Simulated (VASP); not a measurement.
The system is Be5Pt.

```
Be Pt
1.0
     0.00000    2.98130    2.98130
     2.98130    0.00000    2.98130
     2.98130    2.98130    0.00000
Be Pt
5 1
Cartesian
  1.4990 1.4732 1.5631
  2.2487 2.2229 3.7947
  2.2487 3.7047 2.3128
  3.6807 2.3279 1.8781
  3.7305 3.7047 3.7947
  2.9896 2.9638 0.0725
```

The cell comes from a database or a generator and needn't be the stable form of this composition.

The cell isn't the ideal one: atom 4 moved 0.45 Å.

- Program: VASP 6.6.1
- Task: relaxation of cell and atoms
- Functional: PBE
- Potentials or basis: VASP PAW PBE potentials, release 64 (Be, Pt)
- Cutoff: 600 eV
- k mesh: 8 × 8 × 8
- Occupations: methfessel-paxton, width 0.2 eV
- Spin: no spin polarisation

At the start: pressure 8.4 GPa; volume 8.83 Å³/atom.

Question: How do energy, volume and symmetry change on relaxing?

Answer: Over 13 steps the energy falls by 170.9 meV/atom and the volume is 8.90 Å³/atom (+0.8 %); space group F-43m (No. 216, to 0.05 Å).

Step by step:
| step | energy change (eV) | largest force (eV/Å) | pressure (GPa) | volume (Å³) |
| --- | --- | --- | --- | --- |
| 1 | 0.0000 | 5.2324 | 8.38 | 53.00 |
| 2 | -0.8004 | 0.5924 | -7.85 | 56.61 |
| 3 | -0.8200 | 0.9131 | -6.35 | 55.99 |
| 4 | -0.9546 | 0.4738 | 0.28 | 53.48 |
| 5 | -0.9596 | 0.4566 | 2.01 | 52.92 |
| 6 | -0.9957 | 0.2426 | 0.69 | 53.24 |
| 7 | -1.0048 | 0.2947 | -0.21 | 53.51 |
| 8 | -1.0175 | 0.1946 | -0.29 | 53.49 |
| 9 | -1.0215 | 0.1887 | -0.30 | 53.48 |
| 10 | -1.0252 | 0.0373 | 0.27 | 53.29 |
| 11 | -1.0253 | 0.0396 | 0.34 | 53.27 |
| 12 | -1.0256 | 0.0186 | -0.23 | 53.45 |
| 13 | -1.0256 | 0.0084 | -0.03 | 53.40 |

Final structure:
```
CELL_PARAMETERS angstrom
-0.00007 2.98874 2.98796
2.98929 -0.00071 2.98848
2.98863 2.98871 -0.00004
ATOMIC_POSITIONS crystal
Be 0.25052 0.24991 0.25001
Be 0.62439 0.62469 0.12639
Be 0.62445 0.12634 0.62451
Be 0.12635 0.62431 0.62458
Be 0.62434 0.62464 0.62457
Pt 0.99995 0.00012 0.99994
```

Run time: the PBE cell relaxation behind this (6 atoms in its input) took 15 min of wall time on one MPI rank of Intel Xeon 6975P-C (Granite Rapids). The command was `mpirun -np 1 vasp_std > vasp.out`. The host was shared with other jobs.
